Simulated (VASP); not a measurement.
# MgTe2Pb: what each functional gives, and what it costs, part 7 of 8

How does the gap of MgTe2Pb depend on the functional? The cell is invented: it takes the structure of a Materials Project entry for MgCdTe2 (space group 115 there), with some of its atoms replaced by other elements, volume scaled by an estimate. It may not be a known or stable phase. LASPH is on for some levels and off for others; the table marks which.

VASP 6.6.1, plane waves and PAW; the level of theory is named at each step.

So far, least gap on mesh and path (eV): step 4 (bands, level PBE, k 3×3×2) 0.890; step 10 (bands, level HSE06, k 3×3×2) 1.35; step 11 (bands, level LAK, k 3×3×2) 0.998; step 12 (bands, level r2SCAN50, k 3×3×2) 3.12; step 13 (bands, level B3LYP, k 3×3×2) 1.80. The relaxed cell has a = 4.856, c = 6.989 Å (conventional setting).

## 15. Bands with PBE-EpsX, k 3×3×2

This step: PBE-EpsX, exact-exchange share 1/7.466; plane waves and PAW (Pb_d, Te, Mg); invented cell (VASP 6.6.1).

Here the share of exact exchange is set to the inverse of the computed dielectric constant, since screening weakens exchange.

File INCAR:

```
SYSTEM = MgTe2Pb
PREC = Accurate
ENCUT = 400
EDIFF = 1E-06
NELM = 100
ISMEAR = 0
SIGMA = 0.02
LREAL = .FALSE.
ALGO = Normal
LHFCALC = .TRUE.
AEXX = 0.134
GGA = PE
LASPH = .TRUE.
NBANDS = 20
PRECFOCK = Fast
HFRCUT = -1
LORBIT = 11
LWAVE = .FALSE.
LCHARG = .FALSE.
KPAR = 2
```

File POSCAR:

```
MgTe2Pb
1.0
    4.8556872069      0.0000000000      0.0000000000
    0.0000000000      4.8556872069      0.0000000000
    0.0000000000      0.0000000000      6.9888935447
Pb Te Mg
1 2 1
Direct
    0.0000000000      0.0000000000      0.0000000000
    0.0000000000      0.5000000000      0.2884569215
    0.5000000000      0.0000000000      0.7115430785
    0.5000000000      0.5000000000      0.5000000000
```

File KPOINTS:

```
Automatic mesh
0
Gamma
3 3 2
0 0 0
```

File KPOINTS_OPT:

```
Line mode
6
Line-mode
Reciprocal
  0.00000000   0.00000000   0.00000000 GAMMA
  0.00000000   0.50000000   0.00000000 X

  0.00000000   0.50000000   0.00000000 X
  0.50000000   0.50000000   0.00000000 M

  0.50000000   0.50000000   0.00000000 M
  0.00000000   0.00000000   0.00000000 GAMMA

  0.00000000   0.00000000   0.00000000 GAMMA
  0.00000000   0.00000000   0.50000000 Z

  0.00000000   0.00000000   0.50000000 Z
  0.00000000   0.50000000   0.50000000 R

  0.00000000   0.50000000   0.50000000 R
  0.50000000   0.50000000   0.50000000 A

  0.50000000   0.50000000   0.50000000 A
  0.00000000   0.00000000   0.50000000 Z

  0.00000000   0.50000000   0.00000000 X
  0.00000000   0.50000000   0.50000000 R

  0.50000000   0.50000000   0.00000000 M
  0.50000000   0.50000000   0.50000000 A
```

Potentials, in the order of the species: Pb_d, Te and Mg (PBE family, release 64).

Command:

```sh
mpirun -np 4 vasp_std
```

Numbers of over 12 decimals in the logs are rounded to 6 here.

Output:

```text
[banner, memory and clock lines left out]
running    4 mpi-ranks, on    1 nodes
[...]
LDA part: xc-table for (Slater+PW92), standard interpolation
 found WAVECAR, reading the header
 POSCAR, INCAR and KPOINTS ok, starting setup
[...]
HFRCUT set to (new)   8.913151
 reading WAVECAR
 the WAVECAR file was read successfully
 initial charge from wavefunction
 entering main loop
       N       E                     dE             d eps       ncg     rms          rms(c)
DAV:   1    -0.154772827361E+02   -0.15477E+02   -0.63307E-01   244   0.606E+00    0.561E+00
DAV:   2    -0.154806735374E+02   -0.33908E-02   -0.20077E-02   296   0.106E+00    0.357E+00
DAV:   3    -0.154801169927E+02    0.55654E-03   -0.16951E-03   344   0.287E-01    0.220E+00
DAV:   4    -0.154800305036E+02    0.86489E-04   -0.37581E-04   268   0.112E-01    0.133E+00
DAV:   5    -0.154800219630E+02    0.85406E-05   -0.48587E-05   300   0.519E-02    0.805E-01
DAV:   6    -0.154800210956E+02    0.86741E-06   -0.73634E-06   288   0.252E-02
   1 F= -.15480021E+02 E0= -.15480021E+02  d E =-.220821E-30
 Start KPOINTS_OPT (optional k-point list driver)
k-point batch [1-6\54]
       N       E                     dE             ncg
DAV:   1     0.143494543223E+03   -0.14441E+04      248
DAV:   2    -0.104677962477E+04   -0.11903E+04      248
DAV:   3    -0.117281102014E+04   -0.12603E+03      312
DAV:   4    -0.117859176143E+04   -0.57807E+01      288
DAV:   5    -0.117876462252E+04   -0.17286E+00      344
DAV:   6    -0.117876969505E+04   -0.50725E-02      352
DAV:   7    -0.117876975864E+04   -0.63585E-04      344
DAV:   8    -0.117876975957E+04   -0.93227E-06      264
[...]
k-point batch [49-54\54]
       N       E                     dE             ncg
DAV:   1     0.568246248931E+02   -0.41972E+04      240
DAV:   2    -0.109955579576E+04   -0.11564E+04      268
DAV:   3    -0.121170605358E+04   -0.11215E+03      300
DAV:   4    -0.121593074615E+04   -0.42247E+01      344
DAV:   5    -0.121601298407E+04   -0.82238E-01      316
DAV:   6    -0.121601570762E+04   -0.27236E-02      352
DAV:   7    -0.121601573893E+04   -0.31301E-04      320
DAV:   8    -0.121601573937E+04   -0.44810E-06      212
```

Wall time 1.9 min (4 MPI ranks of Intel Xeon 6975P-C (Granite Rapids), shared host); peak memory 0.87 GiB; 7.4 min of CPU time.

Parts of OUTCAR (step 15):

```text
 POSITION                                       TOTAL-FORCE (eV/Angst)
 -----------------------------------------------------------------------------------
      0.00000      0.00000      0.00000         0.000000      0.000000      0.000000
      0.00000      2.42784      2.01599         0.000000     -0.000000     -0.062156
      2.42784      0.00000      4.97290         0.000000     -0.000000      0.062156
      2.42784      2.42784      3.49445         0.000000     -0.000000      0.000000
 -----------------------------------------------------------------------------------
    total drift:                                0.000002      0.000006     -0.000001

  FREE ENERGIE OF THE ION-ELECTRON SYSTEM (eV)
  ---------------------------------------------------
  free  energy   TOTEN  =       -15.4800210956 eV

  energy  without entropy=      -15.4800210956  energy(sigma->0) =      -15.48002110

[... 2 parts as in an earlier step ...]

[... 1 further part left out ...]
[key lines of the parts left out:]
E-fermi :   2.3678
```

The share of exact exchange rests on that dielectric constant; a constant that is too large makes it too small.

The electronic bands at the labelled points (eV, zero at the valence-band top; v1 is the highest filled band, c1 the lowest empty one):

```tsv
point	v4	v3	v2	v1	c1	c2	c3	c4
Γ	-2.16	-1.78	-1.41	-1.41	1.93	2.25	2.74	2.74
0.40 of the way	-2.59	-2.01	-1.49	-0.82	2.10	2.63	2.86	3.17
X	-2.97	-2.01	-1.95	-0.33	2.85	2.86	3.16	3.32
0.40 of the way	-2.91	-2.46	-2.33	-0.46	2.31	2.35	3.82	4.10
M	-2.79	-2.79	-2.49	-1.40	1.46	1.46	3.36	5.40
0.40 of the way	-3.02	-2.40	-2.30	-0.65	1.80	2.64	4.02	4.30
Γ	-2.16	-1.78	-1.41	-1.41	1.93	2.25	2.74	2.74
0.40 of the way	-2.64	-1.58	-1.58	-1.20	1.83	2.46	2.95	2.95
Z	-2.26	-2.11	-2.11	-0.59	1.54	2.95	3.27	3.40
0.40 of the way	-2.27	-2.18	-2.04	-0.71	2.14	2.83	3.19	3.34
R	-1.99	-1.98	-1.92	-1.76	1.73	2.77	3.51	3.69
0.40 of the way	-2.67	-2.30	-2.06	-0.76	2.24	2.55	4.06	4.30
A	-3.01	-3.01	-2.77	0.00	2.89	2.89	3.85	4.37
0.40 of the way	-3.10	-2.35	-1.95	-0.50	2.14	3.10	3.88	4.66
Z	-2.26	-2.11	-2.11	-0.59	1.54	2.95	3.27	3.40
jump to X	-2.97	-2.01	-1.95	-0.33	2.85	2.86	3.16	3.32
0.40 of the way	-2.57	-2.00	-1.94	-0.72	2.41	3.01	3.09	3.46
R	-1.99	-1.98	-1.92	-1.76	1.73	2.77	3.51	3.69
jump to M	-2.79	-2.79	-2.49	-1.40	1.46	1.46	3.36	5.40
0.40 of the way	-2.87	-2.87	-2.58	-0.88	1.81	1.81	3.70	4.84
A	-3.01	-3.01	-2.77	0.00	2.89	2.89	3.85	4.37
```

Of the projections kept (Pb, Te, Mg), the largest for each band there; the rest of the weight can lie on other orbitals:

```tsv
point	v4	v3	v2	v1	c1	c2	c3	c4
Γ	Te 0.70	Te 0.84	Te 0.91	Te 0.91	Pb 0.57	Te 0.49	Pb 0.72	Pb 0.72
X	Te 0.74	Te 0.93	Te 0.79	Te 0.77	Pb 0.64	Te 0.50	Pb 0.72	Te 0.53
M	Te 0.78	Te 0.78	Te 0.92	Te 0.76	Pb 0.59	Pb 0.59	Mg 0.51	Pb 0.54
Γ	Te 0.70	Te 0.84	Te 0.91	Te 0.91	Pb 0.57	Te 0.49	Pb 0.72	Pb 0.72
Z	Te 0.92	Te 0.77	Te 0.77	Te 0.78	Pb 0.73	Te 0.49	Te 0.64	Pb 0.64
R	Te 0.93	Te 0.86	Te 0.79	Te 0.78	Te 0.38	Pb 0.73	Pb 0.61	Te 0.39
```

The electronic bands as a text plot (rows in eV, shown from -8.0 to 2.7 only):

```
    2.5 |+++ ++ ++      ++  ++++++        +++   ++       +      +
    2.1 |++++     ++      ++++++     ++   ++      +++++   +    +
    1.6 |           ++++++      +++++  +++             ++  ++++
    1.2 |
    0.7 |
    0.3 |
   -0.2 |    ****                           ******              *
   -0.6 |  **    *      ****      ****     *      ********     *
   -1.1 | *       *** **    **  **    *   *               *  **
   -1.5 |****        *      *****      *                   *
   -2.0 |*** ****         *****  ***********      ***********
   -2.4 | *****  *********  ** * ************** ****  *** *****
   -2.9 |*** *********************        ********  **   **  ****
   -3.3 |  *********    ****      ***      **** ****  ****    ***
   -3.8 |    ****       **           *       *****  **
   -4.2 |        *******              **   *********     **  ****
   -4.6 |                               ***                **
   -5.1 |
   -5.5 |
   -6.0 |
   -6.4 |
   -6.9 |
   -7.3 |
   -7.8 |                       ******                ***
         Γ     X     M        Γ   Z      R     A       Z|X R|M  A
```

The gap is 1.46 eV, indirect, from A to M. Against PBE that is +0.56 eV; this run took 5.4 times the core time, on fewer points of the path.

## 16. Bands with PBE + SOC

This step: PBE, spin-orbit coupling; plane waves and PAW (Pb_d, Te, Mg); invented cell (VASP 6.6.1).

Spin-orbit coupling needs spinors and the noncollinear program, where each band holds one electron.

File INCAR:

```
SYSTEM = MgTe2Pb
PREC = Accurate
ENCUT = 400
EDIFF = 1E-06
NELM = 100
ISMEAR = 0
SIGMA = 0.02
LREAL = .FALSE.
ALGO = Normal
GGA = PE
LNONCOLLINEAR = .TRUE.
MAGMOM = 0 0 0 0 0 0 0 0 0 0 0 0
NBANDS = 40
GGA_COMPAT = .FALSE.
LASPH = .TRUE.
LSORBIT = .TRUE.
LORBIT = 11
LWAVE = .FALSE.
LCHARG = .FALSE.
KPAR = 2
NCORE = 2
```

POSCAR is that of step 15.

File KPOINTS:

```
Automatic mesh
0
Gamma
3 3 3
0 0 0
```

KPOINTS_OPT, as its differences from that of step 15:

```diff
@@ -1,3 +1,3 @@
 Line mode
-6
+16
 Line-mode
```

Command:

```sh
mpirun -np 4 vasp_ncl
```

Output:

```text
[... set-up lines as in an earlier step ...]
 entering main loop
       N       E                     dE             d eps       ncg     rms          rms(c)
DAV:   1     0.198167474227E+03    0.19817E+03   -0.95086E+03   560   0.962E+02
DAV:   2     0.703188472180E+01   -0.19114E+03   -0.18414E+03   640   0.270E+02
DAV:   3    -0.136087898422E+02   -0.20641E+02   -0.20461E+02   736   0.105E+02
DAV:   4    -0.144589389489E+02   -0.85015E+00   -0.84941E+00   704   0.281E+01
[...]
DAV:  14    -0.140781768527E+02   -0.60051E-05   -0.68293E-06   600   0.125E-02    0.454E-03
DAV:  15    -0.140781782078E+02   -0.13551E-05   -0.14726E-06   584   0.640E-03    0.161E-03
DAV:  16    -0.140781784280E+02   -0.22017E-06   -0.54365E-07   520   0.400E-03
   1 F= -.14078178E+02 E0= -.14078178E+02  d E =-.639056E-25  mag=     0.0000     0.0000     0.0000
 Start KPOINTS_OPT (optional k-point list driver)
k-point batch [1-7\144]
       N       E                     dE             ncg
DAV:   1     0.332163527902E+03    0.96415E+02      560
DAV:   2    -0.103265362178E+04   -0.13648E+04      648
DAV:   3    -0.117715089546E+04   -0.14450E+03      696
DAV:   4    -0.118356513379E+04   -0.64142E+01      712
DAV:   5    -0.118381449925E+04   -0.24937E+00      768
DAV:   6    -0.118382594852E+04   -0.11449E-01      792
DAV:   7    -0.118382606894E+04   -0.12042E-03      760
DAV:   8    -0.118382607356E+04   -0.46250E-05      744
DAV:   9    -0.118382607362E+04   -0.57778E-07      424
[...]
k-point batch [141-144\144]
       N       E                     dE             ncg
DAV:   1     0.219491745666E+04   -0.27646E+04      320
DAV:   2     0.146617983493E+04   -0.72874E+03      384
DAV:   3     0.139203499673E+04   -0.74145E+02      384
DAV:   4     0.138906954696E+04   -0.29654E+01      440
DAV:   5     0.138897817389E+04   -0.91373E-01      424
DAV:   6     0.138897545734E+04   -0.27166E-02      464
DAV:   7     0.138897541457E+04   -0.42762E-04      440
DAV:   8     0.138897541334E+04   -0.12311E-05      440
DAV:   9     0.138897541332E+04   -0.27080E-07      240
```

It took 88 s on 4 MPI ranks; peak memory 1.1 GiB; 5.7 min of CPU time.

Parts of OUTCAR (step 16):

```text
  Total        0.0625748      0.0625748     -0.1085836      0.0000000     -0.0000000      0.0000000
  in kB        0.6084150      0.6084150     -1.0557599      0.0000000     -0.0000000      0.0000000
  external PRESSURE =       0.0536900 kB  Pullay stress =       0.0000000 kB

 POSITION                                       TOTAL-FORCE (eV/Angst)
 -----------------------------------------------------------------------------------
      0.00000      0.00000      0.00000        -0.000000     -0.000000      0.000000
      0.00000      2.42784      2.01599        -0.000000     -0.000000     -0.013232
      2.42784      0.00000      4.97290         0.000000     -0.000000      0.013232
      2.42784      2.42784      3.49445         0.000000      0.000000      0.000000
 -----------------------------------------------------------------------------------
    total drift:                               -0.000000      0.000000      0.000000

  FREE ENERGIE OF THE ION-ELECTRON SYSTEM (eV)
  ---------------------------------------------------
  free  energy   TOTEN  =       -14.0781784280 eV

  energy  without entropy=      -14.0781784280  energy(sigma->0) =      -14.07817843

 magnetization (x)
# of ion       s       p       d       tot
------------------------------------------
    1        0.000   0.000   0.000   0.000
    2        0.000   0.000   0.000   0.000
    3       -0.000   0.000   0.000  -0.000
    4        0.000   0.000   0.000   0.000
--------------------------------------------------
tot         -0.000   0.000   0.000  -0.000

 magnetization (y)
# of ion       s       p       d       tot
------------------------------------------
    1        0.000   0.000   0.000   0.000
    2        0.000   0.000   0.000   0.000
    3        0.000   0.000   0.000   0.000
    4        0.000  -0.000   0.000  -0.000
--------------------------------------------------
tot          0.000   0.000   0.000   0.000

 magnetization (z)
# of ion       s       p       d       tot
------------------------------------------
    1        0.000   0.000  -0.000   0.000
    2        0.000   0.000   0.000   0.000
    3        0.000   0.000   0.000   0.000
    4        0.000  -0.000  -0.000  -0.000
--------------------------------------------------
tot          0.000   0.000  -0.000   0.000

[... 1 part as in an earlier step ...]

[... 2 further parts left out ...]
[key lines of the parts left out:]
E-fermi :   2.7020
```

LASPH is switched on together with spin-orbit coupling, so the change from the scalar run holds both. VASP adds spin-orbit coupling inside the spheres on scalar-relativistic partial waves, which describe the 6p1/2 states imperfectly, so such gaps can be off by a tenth of an eV or more.

Electronic bands along the path, in eV, zero at the valence-band top; v1 is the highest filled band, c1 the lowest empty one:

```tsv
point	v4	v3	v2	v1	c1	c2	c3	c4
Γ	-1.23	-1.23	-1.02	-1.02	1.06	1.06	1.63	1.63
0.47 of the way	-1.38	-1.31	-0.65	-0.65	1.19	1.63	1.78	2.09
X	-1.79	-1.79	-0.32	-0.32	1.76	1.76	2.34	2.34
0.47 of the way	-2.20	-2.16	-0.69	-0.41	1.10	1.51	1.79	1.86
M	-2.21	-2.21	-1.24	-1.24	0.70	0.70	1.09	1.09
0.47 of the way	-2.02	-1.95	-0.62	-0.42	1.14	1.22	2.22	2.29
Γ	-1.23	-1.23	-1.02	-1.02	1.06	1.06	1.63	1.63
0.47 of the way	-1.30	-1.30	-0.94	-0.94	1.04	1.04	1.85	1.85
Z	-1.81	-1.81	-0.52	-0.52	0.85	0.85	2.21	2.21
0.53 of the way	-1.76	-1.69	-0.97	-0.78	1.20	1.58	1.98	2.19
R	-1.56	-1.56	-1.47	-1.47	1.03	1.03	1.99	1.99
0.47 of the way	-2.02	-1.83	-0.61	-0.49	1.34	1.57	2.06	2.16
A	-2.48	-2.48	0.00	0.00	1.80	1.80	2.53	2.53
0.47 of the way	-1.75	-1.68	-0.66	-0.39	1.30	1.36	2.48	2.51
Z	-1.81	-1.81	-0.52	-0.52	0.85	0.85	2.21	2.21
jump to X	-1.79	-1.79	-0.32	-0.32	1.76	1.76	2.34	2.34
0.47 of the way	-1.73	-1.73	-0.78	-0.78	1.51	1.51	2.13	2.13
R	-1.56	-1.56	-1.47	-1.47	1.03	1.03	1.99	1.99
jump to M	-2.21	-2.21	-1.24	-1.24	0.70	0.70	1.09	1.09
0.47 of the way	-2.32	-2.32	-0.69	-0.69	1.11	1.11	1.55	1.55
A	-2.48	-2.48	0.00	0.00	1.80	1.80	2.53	2.53
```

Of the projections kept (Pb, Te, Mg), the largest for each band there; the rest of the weight can lie on other orbitals:

```tsv
point	v4	v3	v2	v1	c1	c2	c3	c4
Γ	Te 0.88	Te 0.88	Te 0.91	Te 0.91	Pb 0.61	Pb 0.61	Te 0.49	Te 0.49
X	Te 0.79	Te 0.79	Te 0.76	Te 0.76	Pb 0.54	Pb 0.54	Te 0.42	Te 0.42
M	Te 0.87	Te 0.87	Te 0.77	Te 0.77	Pb 0.55	Pb 0.55	Pb 0.60	Pb 0.60
Γ	Te 0.88	Te 0.88	Te 0.91	Te 0.91	Pb 0.61	Pb 0.61	Te 0.49	Te 0.49
Z	Te 0.87	Te 0.87	Te 0.78	Te 0.78	Pb 0.68	Pb 0.68	Te 0.52	Te 0.52
R	Te 0.86	Te 0.86	Te 0.80	Te 0.80	Te 0.39	Te 0.39	Pb 0.62	Pb 0.62
```

The gap is 0.69 eV, indirect, from A to a point between the labelled ones. Against PBE that is -0.20 eV, on another mesh; this run took 4.2 times the core time.

[end of part 7 of 8]

[Lines on the potential files, build, host, timing and source positions are cut from VASP's logs without a mark.]

[Logs are printed without paths, hosts, clocks, repeated set-up lines and the standing remarks that a program may print on its own settings, such as how far it seeks lower states.]

[Hosts, paths, dates, database ids (printed as entryN), source tags and the programs' standing remarks are cut or masked in the printed files.]

[A measured line is paired with the nearest computed mode of its activity, which favours agreement.]

[In band tables of VASP the shares of atoms and orbitals are scaled to a sum of 1 inside the atoms' spheres.]
